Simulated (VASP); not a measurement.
# Mg2Rh (I4/mmm) in VASP: a series of runs

Mg2Rh is run at these levels: PBEsol; tasks: single point.

Everything below comes from runs of VASP 6.6.1. Logs are shortened: lines on timing, memory, paths and dates and some standing lists are left out, and cuts for length are marked.

## 1. The cell of the first run

Symmetry: I4/mmm, No. 139, tetragonal system. Conventional cell: a = 3.184 Å, b = 3.184 Å, c = 9.840 Å, α = 90.00°, β = 90.00°, γ = 90.00°. Within 3.6 Å of Mg (site symmetry 4mm) lie 5 Rh at 2.66 to 3.50 Å and 9 Mg at 2.84 to 3.18 Å. Rh (site symmetry 4/mmm) has 10 Mg at 2.66 to 3.50 Å and 4 Rh at 3.18 Å within 3.6 Å.

## 2. Single point, PBEsol (uniaxial strain along c: -2.0 %)

Contents of INCAR:

```
PREC = Accurate ; ENCUT = 520
EDIFF = 1E-6 ; ISMEAR = 0
SIGMA = 0.1 ; LREAL = False
LASPH = True ; NELM = 80
ALGO = Fast ; ISIF = 2
LWAVE = False ; LCHARG = False
GGA = PS ; NBANDS = 28
```

Contents of KPOINTS:

```
regular mesh
0
Gamma
  12 12 4
```

Contents of POSCAR:

```
Mg2Rh
1.0
    3.1836250778      0.0000000000      0.0000000000
    0.0000000000      3.1836250778      0.0000000000
    0.0000000000      0.0000000000      9.8399098862
Mg Rh
4 2
Direct
    0.5000000000      0.5000000000      0.1441960348
    0.0000000000      0.0000000000      0.3558039652
    0.0000000000      0.0000000000      0.6441960348
    0.5000000000      0.5000000000      0.8558039652
    0.0000000000      0.0000000000      0.0000000000
    0.5000000000      0.5000000000      0.5000000000
```

Potentials or basis: VASP PAW PBE potentials, release 64 (Mg, Rh_pv).

On the command line:

```bash
$ cat potpaw_PBE.64/Mg/POTCAR potpaw_PBE.64/Rh_pv/POTCAR > POTCAR
$ mpirun -np 1 vasp_std > vasp.out
```

OUTCAR:

```text
PREC = Accurate
   ENCUT = 520
   EDIFF = 1E-6
   ISMEAR = 0
   LREAL = False
   LASPH = True
   NELM = 80
   ISIF = 2
   GGA = PS

 ion  position               nearest neighbor table
   1  0.500  0.500  0.144-   5 2.66   5 2.66   5 2.66   5 2.66   4 2.84   2 3.07   2 3.07   2 3.07
                             2 3.07   6 3.50
   2  0.000  0.000  0.356-   6 2.66   6 2.66   6 2.66   6 2.66   3 2.84   1 3.07   1 3.07   1 3.07
                             1 3.07   5 3.50
   3  0.000  0.000  0.644-   6 2.66   6 2.66   6 2.66   6 2.66   2 2.84   4 3.07   4 3.07   4 3.07
                             4 3.07   5 3.50
   4  0.500  0.500  0.856-   5 2.66   5 2.66   5 2.66   5 2.66   1 2.84   3 3.07   3 3.07   3 3.07
                             3 3.07   6 3.50
   5  0.000  0.000  0.000-   1 2.66   4 2.66   1 2.66   4 2.66   1 2.66   4 2.66   1 2.66   4 2.66
                             3 3.50   2 3.50
   6  0.500  0.500  0.500-   2 2.66   3 2.66   2 2.66   3 2.66   2 2.66   3 2.66   2 2.66   3 2.66
                             1 3.50   4 3.50

  LATTYP: Found a simple tetragonal cell.
 ALAT       =     3.1836250778
 C/A-ratio  =     3.0907879055

  Lattice vectors:

 A1 = (   3.1836250778,   0.0000000000,   0.0000000000)
 A2 = (   0.0000000000,   3.1836250778,   0.0000000000)
 A3 = (   0.0000000000,   0.0000000000,   9.8399098862)

Analysis of symmetry for initial positions (statically):
=====================================================================
 Subroutine PRICEL returns following result:

  LATTYP: Found a body centered tetragonal cell.
 ALAT       =     3.1836250778
 C/A-ratio  =     3.0907879055

  Lattice vectors:

 A1 = (  -1.5918125389,   1.5918125389,   4.9199549431)
 A2 = (   1.5918125389,  -1.5918125389,   4.9199549431)
 A3 = (   1.5918125389,   1.5918125389,  -4.9199549431)

   2 primitive cells build up your supercell.

 Routine SETGRP: Setting up the symmetry group for a
 simple tetragonal supercell.

 Subroutine GETGRP returns: Found 16 space group operations
 (whereof 16 operations were pure point group operations)
 out of a pool of 16 trial point group operations.

The static configuration has the point symmetry D_4h.

Analysis of symmetry for dynamics (positions and initial velocities):
=====================================================================
 Subroutine PRICEL returns following result:

  LATTYP: Found a body centered tetragonal cell.
 ALAT       =     3.1836250778
 C/A-ratio  =     3.0907879055

  Lattice vectors:

 A1 = (  -1.5918125389,   1.5918125389,   4.9199549431)
 A2 = (   1.5918125389,  -1.5918125389,   4.9199549431)
 A3 = (   1.5918125389,   1.5918125389,  -4.9199549431)

   2 primitive cells build up your supercell.

 Routine SETGRP: Setting up the symmetry group for a
 simple tetragonal supercell.

 Subroutine GETGRP returns: Found 16 space group operations
 (whereof 16 operations were pure point group operations)
 out of a pool of 16 trial point group operations.

The dynamic configuration has the point symmetry D_4h.

 Subroutine INISYM returns: Found 16 space group operations
 (whereof 16 operations are pure point group operations),
 and found     2 'primitive' translations

----------------------------------------------------------------------------------------

                                     Primitive cell

  volume of cell :      49.8660

  direct lattice vectors                    reciprocal lattice vectors
    -1.591812539  1.591812539  4.919954943    -0.000000000  0.314107339  0.101626947
     1.591812539 -1.591812539  4.919954943     0.314107339  0.000000000  0.101626947
     1.591812539  1.591812539 -4.919954943     0.314107339  0.314107339  0.000000000

  length of vectors
     5.410516700  5.410516700  5.410516700     0.330138541  0.330138541  0.444214858

  position of ions in fractional coordinates (direct lattice)
     0.644196035  0.644196035  1.000000000
     0.355803965  0.355803965  1.000000000
     1.000000000  1.000000000  1.000000000

  ion indices of the primitive-cell ions
   primitive index   ion index
                 1           1
                 2           4
                 3           6

----------------------------------------------------------------------------------------

 KPOINTS: regular mesh

Automatic generation of k-mesh.
 Grid dimensions read from file:
 generate k-points for:   12   12    4

 Generating k-lattice:

  Cartesian coordinates                     Fractional coordinates (reciprocal lattice)
     0.026175612  0.000000000  0.000000000     0.083333333  0.000000000  0.000000000
     0.000000000  0.026175612  0.000000000     0.000000000  0.083333333  0.000000000
     0.000000000  0.000000000  0.025406737     0.000000000  0.000000000  0.250000000

  Length of vectors
     0.026175612  0.026175612  0.025406737

  Shift w.r.t. Gamma in fractional coordinates (k-lattice)
     0.000000000  0.000000000  0.000000000

 Subroutine IBZKPT returns following result:
[... 35 lines left out ...]
   LREAL  =      F    real-space projection
[... 7 lines left out ...]
   TEBEG  =    0.0;   TEEND  =   0.0 temperature during run
   PSTRESS=    0.0 pullay stress
   NELECT =      38.0000    total number of electrons
   NUPDOWN=      -1.0000    fix difference up-down
   EMIN   =  10.00;   EMAX   =-10.00  energy-range for DOS
   EFERMI =   0.00;   METHOD = LEGACY
   ISMEAR =     0;   SIGMA  =   0.10  broadening in eV -4-tet -1-fermi 0-gaus
   EFERMI_NEDOS =   21; number of points for ismear=-14 and -15
   IALGO  =     68    algorithm
   IMIX   =      4    mixing-type and parameters
     AMIX     =   0.40;   BMIX     =  1.00
     AMIX_MAG =   1.60;   BMIX_MAG =  1.00
  volume/ion in A,a.u.               =      16.62       112.17
  Fermi-wavevector in a.u.,A,eV,Ry     =   1.186837  2.242797 19.164920  1.408582
  Thomas-Fermi vector in A             =   2.323001
   LORBIT       =      0    0 simple, 1 ext, 2 COOP (PROOUT), +10 PAW based schemes
   GGA     = PS    functional components
   LHFCALC =     F    Hartree Fock is set to
   AEXX    =    0.0000 exact exchange contribution
   IVDW    =     0    specifies the selected vdW correction
   LEPSILON=     F    determine dielectric tensor
   LRPA    =     F    only Hartree local field effects (RPA)
 non-spin polarized calculation
 RMM-DIIS sequential band-by-band and
 Gauss-broadening in eV      SIGMA  =   0.10
  energy-cutoff  :      520.00
  volume of cell :       99.73
 maximum number of plane-waves:      2752
 NGX is ok and might be reduce to    24
   NGX = 11   NGY = 11   NGZ = 37

 number of electron      37.9999984 magnetization

 Free energy of the ion-electron system (eV)
  ---------------------------------------------------
  ext. energy  EPLUGINS =         0.00000000
  ---------------------------------------------------
  free energy    TOTEN  =       -25.39205271 eV

  energy without entropy =      -25.38301285  energy(sigma->0) =      -25.38753278

 E-fermi :   5.3642     XC(G=0): -10.6486

 val. band max:        5.3374044735   @ k =   0.5000   0.5000   0.2500
 cond. band min:       5.3681825550   @ k =   0.0833   0.0833   0.0000
 fundamental gap:      0.0307780814
 Fermi energy:         5.3641709422

 k-point     1 :       0.0000    0.0000    0.0000
  band No.  band energies     occupation
      1     -40.1588      2.00000
      2     -40.1588      2.00000
      3     -40.1587      2.00000
      4     -40.1587      2.00000
      5     -40.1312      2.00000
      6     -40.1311      2.00000
[... 20 lines left out ...]
     27      13.7668      0.00000
     28      13.7670      0.00000

 k-point     2 :       0.0833    0.0000    0.0000
  band No.  band energies     occupation
      1     -40.1633      2.00000
      2     -40.1633      2.00000
      3     -40.1584      2.00000
      4     -40.1584      2.00000
      5     -40.1308      2.00000
      6     -40.1307      2.00000
[... 20 lines left out ...]
     27      13.7402      0.00000
     28      13.9619      0.00000

 k-point     3 :       0.1667    0.0000    0.0000
  band No.  band energies     occupation
      1     -40.1757      2.00000
      2     -40.1757      2.00000
      3     -40.1574      2.00000
      4     -40.1574      2.00000
      5     -40.1296      2.00000
      6     -40.1295      2.00000
[... 616 lines left out ...]
      3     -40.2045      2.00000
      4     -40.2044      2.00000
      5     -40.1220      2.00000
      6     -40.1220      2.00000
[... 20 lines left out ...]
     27      11.0514      0.00000
     28      12.0869      0.00000

 k-point    24 :       0.4167    0.3333    0.0000
  band No.  band energies     occupation
      1     -40.2169      2.00000
      2     -40.2169      2.00000
      3     -40.2036      2.00000
      4     -40.2036      2.00000
      5     -40.1209      2.00000
      6     -40.1209      2.00000
[... 20 lines left out ...]
     27      11.0484      0.00000
     28      11.6228      0.00000

 [... further k-points ...]
[... 5 lines left out ...]
  --------------------------------------------------------------------------------------
  -------------------------------------------------------------------------------------
  Total        0.0573467      0.0573467      0.7954433      0.0000000      0.0000000      0.0000000
  in kB        0.9212643      0.9212643     12.7786460      0.0000000      0.0000000      0.0000000
  external PRESSURE =       4.8737249 kB  Pullay stress =       0.0000000 kB

 VOLUME and BASIS-vectors are now :
 -----------------------------------------------------------------------------
  energy-cutoff  :      520.00
  volume of cell :       99.73
      direct lattice vectors                 reciprocal lattice vectors
     3.183625078  0.000000000  0.000000000     0.314107339  0.000000000  0.000000000
     0.000000000  3.183625078  0.000000000     0.000000000  0.314107339  0.000000000
     0.000000000  0.000000000  9.839909886     0.000000000  0.000000000  0.101626947

 POSITION                                       TOTAL-FORCE (eV/Angst)
 -----------------------------------------------------------------------------------
      1.59181      1.59181      1.41888        -0.000000     -0.000000      0.079688
      0.00000      0.00000      3.50108        -0.000000      0.000000     -0.079688
      0.00000      0.00000      6.33883        -0.000000     -0.000000      0.079688
      1.59181      1.59181      8.42103        -0.000000     -0.000000     -0.079688
      0.00000      0.00000      0.00000        -0.000000     -0.000000     -0.000000
      1.59181      1.59181      4.91995         0.000000      0.000000     -0.000000
 -----------------------------------------------------------------------------------
    total drift:                                0.000000      0.000000      0.000000

  FREE ENERGIE OF THE ION-ELECTRON SYSTEM (eV)
  ---------------------------------------------------
  free  energy   TOTEN  =       -25.3920527090 eV

  energy  without entropy=      -25.3830128485  energy(sigma->0) =      -25.38753278
```

Wall time 2.9 min (1 thread of Oxide Virtual Turin-like, shared host); peak memory 0.31 GiB.

Results:

```
Free energy            : -25.3921 eV
Pressure               : 0.5 GPa
Largest force          : 0.080 eV/Å
Band gap on the k mesh : zero (bands 19 and 20 overlap by 2.35 eV)
```

Forces on the atoms (eV/Å):
```
Mg   0.000  0.000  0.080
Mg   0.000  0.000 -0.080
Mg   0.000  0.000  0.080
Mg   0.000  0.000 -0.080
Rh   0.000  0.000  0.000
Rh   0.000  0.000  0.000
```

Stress tensor (GPa, compression positive):
```
0.09 0.00 0.00
0.00 0.09 0.00
0.00 0.00 1.28
```

Caveat: the cell differs from its parent crystal (uniaxial strain along c: -2.0 %); the PAW data sets were made with another functional, which shifts forces and pressure a little.

## 3. Single point, PBEsol (uniaxial strain along c: -1.0 %, then relaxed in part)

Contents of INCAR:

```
PREC = Accurate
ENCUT = 520
EDIFF = 1E-7
ISMEAR = 0
SIGMA = 0.1
LREAL = F
LASPH = T
NELM = 100
ALGO = Fast
ISIF = 2
LWAVE = F
LCHARG = F
GGA = PS
NBANDS = 28
```

Contents of KPOINTS:

```
Automatic mesh
0
Gamma
  12 12 4
```

Edit POSCAR of step 2 so:

```diff
@@ -2,5 +2,5 @@
 1.0
-    3.1836250778      0.0000000000      0.0000000000
-    0.0000000000      3.1836250778      0.0000000000
-    0.0000000000      0.0000000000      9.8399098862
+    3.1739803338      0.0000000000      0.0000000000
+    0.0000000000      3.1739803338      0.0000000000
+    0.0000000000      0.0000000000      9.9403171300
 Mg Rh
```

Potentials or basis: VASP PAW PBE potentials, release 64 (Mg, Rh_pv).

On the command line:

```bash
$ cat potpaw_PBE.64/Mg/POTCAR potpaw_PBE.64/Rh_pv/POTCAR > POTCAR
$ mpirun -np 1 vasp_std > vasp.out
```

Run time: 3.5 min. Hardware: 1 thread of Oxide Virtual Turin-like, shared host; peak memory 0.31 GiB.

It converged, with:

```
Free energy            : -25.3975 eV
Pressure               : 0.2 GPa
Band gap on the k mesh : zero (bands 19 and 20 overlap by 2.35 eV)
```

Stress tensor (GPa, compression positive):
```
0.05 0.00 0.00
0.00 0.05 0.00
0.00 0.00 0.50
```

Levels at points of the mesh, in eV from the Fermi level:
```tsv
k point	band 15	band 16	band 17	band 18	band 19	band 20	band 21	band 22	band 23	band 24
(0.00, 0.00, 0.00)	-1.20	-1.15	-1.15	-0.71	-0.67	-0.66	1.42	5.97	7.07	7.07
(0.50, 0.00, 0.00)	-1.65	-1.65	-1.04	-1.04	-0.92	-0.92	0.77	0.77	3.27	3.27
(0.50, 0.50, 0.00)	-0.14	-0.14	0.16	0.16	1.40	1.40	2.15	2.15	2.82	2.82
(0.00, 0.00, 0.50)	-1.17	-1.17	-1.17	-1.17	-0.66	-0.66	3.57	3.57	7.53	7.53
(0.50, 0.00, 0.50)	-1.65	-1.65	-1.04	-1.04	-0.37	-0.37	0.65	0.65	2.83	2.83
(0.50, 0.50, 0.50)	0.16	0.16	0.48	0.48	0.48	0.48	2.28	2.28	2.73	2.73
```

Caveat: the cell differs from its parent crystal (uniaxial strain along c: -1.0 %, then relaxed in part); the PAW data sets were made with another functional, which shifts forces and pressure a little.

## 4. Single point, PBEsol (uniaxial strain along c: -1.0 %)

Contents of INCAR:

```
PREC     = Accurate       # precision mode
ENCUT    = 520            # plane-wave cutoff, eV
EDIFF    = 1E-7           # SCF threshold, eV
ISMEAR   = 0              # smearing method
SIGMA    = 0.1            # smearing width, eV
LREAL    = F              # projectors in reciprocal space
LASPH    = T              # aspherical terms in the spheres
NELM     = 100            # most SCF steps
ALGO     = Fast           # electronic algorithm
ISIF     = 2              # what is computed and relaxed
LWAVE    = F              # write WAVECAR
LCHARG   = F              # write CHGCAR
GGA      = PS             # functional
NBANDS   = 28             # bands
```

Contents of KPOINTS:

```
regular mesh
0
Gamma
  12 12 4
```

Contents of POSCAR:

```
Mg2Rh
1.0
    3.1757056124      0.0000000000      0.0000000000
    0.0000000000      3.1757056124      0.0000000000
    0.0000000000      0.0000000000      9.9403171300
Mg Rh
4 2
Direct
    0.5000000000      0.5000000000      0.1433265907
    0.0000000000      0.0000000000      0.3566734093
    0.0000000000      0.0000000000      0.6433265907
    0.5000000000      0.5000000000      0.8566734093
    0.0000000000      0.0000000000      0.0000000000
    0.5000000000      0.5000000000      0.5000000000
```

On the command line:

```bash
$ cat potpaw_PBE.64/Mg/POTCAR potpaw_PBE.64/Rh_pv/POTCAR > POTCAR
$ mpirun -np 1 vasp_std > vasp.out
```

Wall time 3.7 min (1 thread of Oxide Virtual Turin-like, shared host); peak memory 0.31 GiB.

Results (log left out):

| Quantity | Value |
| --- | --- |
| Free energy | -25.3960 eV |
| Pressure | 0.4 GPa |
| Largest force | 0.087 eV/Å |
| Band gap on the k mesh | zero (bands 19 and 20 overlap by 2.33 eV) |

Forces on the atoms (eV/Å):
```
Mg   0.000  0.000  0.087
Mg   0.000  0.000 -0.087
Mg   0.000  0.000  0.087
Mg   0.000  0.000 -0.087
Rh   0.000  0.000  0.000
Rh   0.000  0.000  0.000
```

Stress tensor (GPa, compression positive):
```
0.06 0.00 0.00
0.00 0.06 0.00
0.00 0.00 0.93
```

Levels at points of the mesh, in eV from the Fermi level:
```tsv
k point	band 16	band 17	band 18	band 19	band 20	band 21	band 22	band 23
(0.00, 0.00, 0.00)	-1.16	-1.16	-0.71	-0.69	-0.69	1.42	5.98	7.06
(0.50, 0.00, 0.00)	-1.67	-1.06	-1.06	-0.90	-0.90	0.75	0.75	3.26
(0.50, 0.50, 0.00)	-0.14	0.14	0.14	1.36	1.36	2.16	2.16	2.81
(0.00, 0.00, 0.50)	-1.19	-1.19	-1.19	-0.69	-0.69	3.57	3.57	7.51
(0.50, 0.00, 0.50)	-1.67	-1.06	-1.06	-0.38	-0.38	0.63	0.63	2.82
(0.50, 0.50, 0.50)	0.14	0.47	0.47	0.47	0.47	2.29	2.29	2.72
```

Caveat: the cell differs from its parent crystal (uniaxial strain along c: -1.0 %); the PAW data sets were made with another functional, which shifts forces and pressure a little.

## 5. Single point, PBEsol (uniaxial strain along c: +1.0 %, then relaxed in part)

Contents of INCAR:

```
SYSTEM = Mg2Rh
PREC = Accurate
ENCUT = 520
EDIFF = 1E-7
ISMEAR = 0
SIGMA = 0.1
LREAL = .False.
LASPH = .True.
NELM = 60
ALGO = Fast
ISIF = 2
LWAVE = .False.
LCHARG = .False.
GGA = PS
NBANDS = 28
```

Contents of KPOINTS:

```
Automatic mesh
0
Gamma
  12 12 4
  0 0 0
```

Contents of POSCAR:

```
Mg2Rh
1.0
    3.1587361799      0.0000000000      0.0000000000
    0.0000000000      3.1587361799      0.0000000000
    0.0000000000      0.0000000000     10.1411316174
Mg Rh
4 2
Direct
    0.5000000000      0.5000000000      0.1426804865
    0.0000000000      0.0000000000      0.3573195135
    0.0000000000      0.0000000000      0.6426804865
    0.5000000000      0.5000000000      0.8573195135
    0.0000000000      0.0000000000      0.0000000000
    0.5000000000      0.5000000000      0.5000000000
```

On the command line:

```bash
$ cat potpaw_PBE.64/Mg/POTCAR potpaw_PBE.64/Rh_pv/POTCAR > POTCAR
$ mpirun -np 1 vasp_std > vasp.out
```

Wall time 4.5 min (1 thread of Oxide Virtual Turin-like, shared host); peak memory 0.31 GiB.

It converged, with:

- Free energy: -25.3991 eV
- Pressure: -0.1 GPa
- Band gap on the k mesh: zero (bands 19 and 20 overlap by 2.42 eV)

Stress tensor (GPa, compression positive):
```
 0.03  0.00  0.00
 0.00  0.03  0.00
 0.00  0.00 -0.23
```

Levels at points of the mesh, in eV from the Fermi level:
```csv
k point,band 17,band 18,band 19,band 20,band 21,band 22
"(0.00, 0.00, 0.00)",-1.11,-0.90,-0.59,-0.59,1.21,5.53
"(0.50, 0.00, 0.00)",-0.99,-0.99,-0.92,-0.92,0.83,0.83
"(0.50, 0.50, 0.00)",0.24,0.24,1.44,1.44,2.25,2.25
"(0.00, 0.00, 0.50)",-1.13,-1.13,-0.59,-0.59,3.25,3.25
"(0.50, 0.00, 0.50)",-0.99,-0.99,-0.39,-0.39,0.69,0.69
"(0.50, 0.50, 0.50)",0.57,0.57,0.57,0.57,2.36,2.36
```

Caveat: the cell differs from its parent crystal (uniaxial strain along c: +1.0 %, then relaxed in part); the PAW data sets were made with another functional, which shifts forces and pressure a little.

## 6. Overview

| cell | further INCAR settings | gap on the mesh (eV) | pressure (GPa) | largest force (eV/Å) |
| --- | --- | --- | --- | --- |
| a = 3.184, b = 3.184, c = 9.840 Å, 6 atoms, atomic positions A | ALGO = Fast; EDIFF = 1e-06; NBANDS = 28 | none | 0.5 | 0.08 |
| a = 3.174, b = 3.174, c = 9.940 Å, 6 atoms, atomic positions A | ALGO = Fast; EDIFF = 1e-07; NBANDS = 28 | none | 0.2 | - |
| a = 3.176, b = 3.176, c = 9.940 Å, 6 atoms, atomic positions B | ALGO = Fast; EDIFF = 1e-07; NBANDS = 28 | none | 0.4 | 0.09 |
| a = 3.159, b = 3.159, c = 10.141 Å, 6 atoms, atomic positions C | ALGO = Fast; EDIFF = 1e-07; NBANDS = 28 | none | -0.1 | - |

Alike in all rows: task single point; level PBEsol; potentials or basis VASP PAW PBE potentials, release 64 (Mg, Rh_pv); no spin polarisation; k mesh 12 × 12 × 4; cutoff (eV) 520; smearing gaussian 0.1 eV.

Caveats: the PAW data sets were made with another functional, which shifts forces and pressure a little.

Absolute energies hang on the potentials; compare differences alone.

The gap in the log of VASP goes by the Fermi energy; the results here count the filled bands.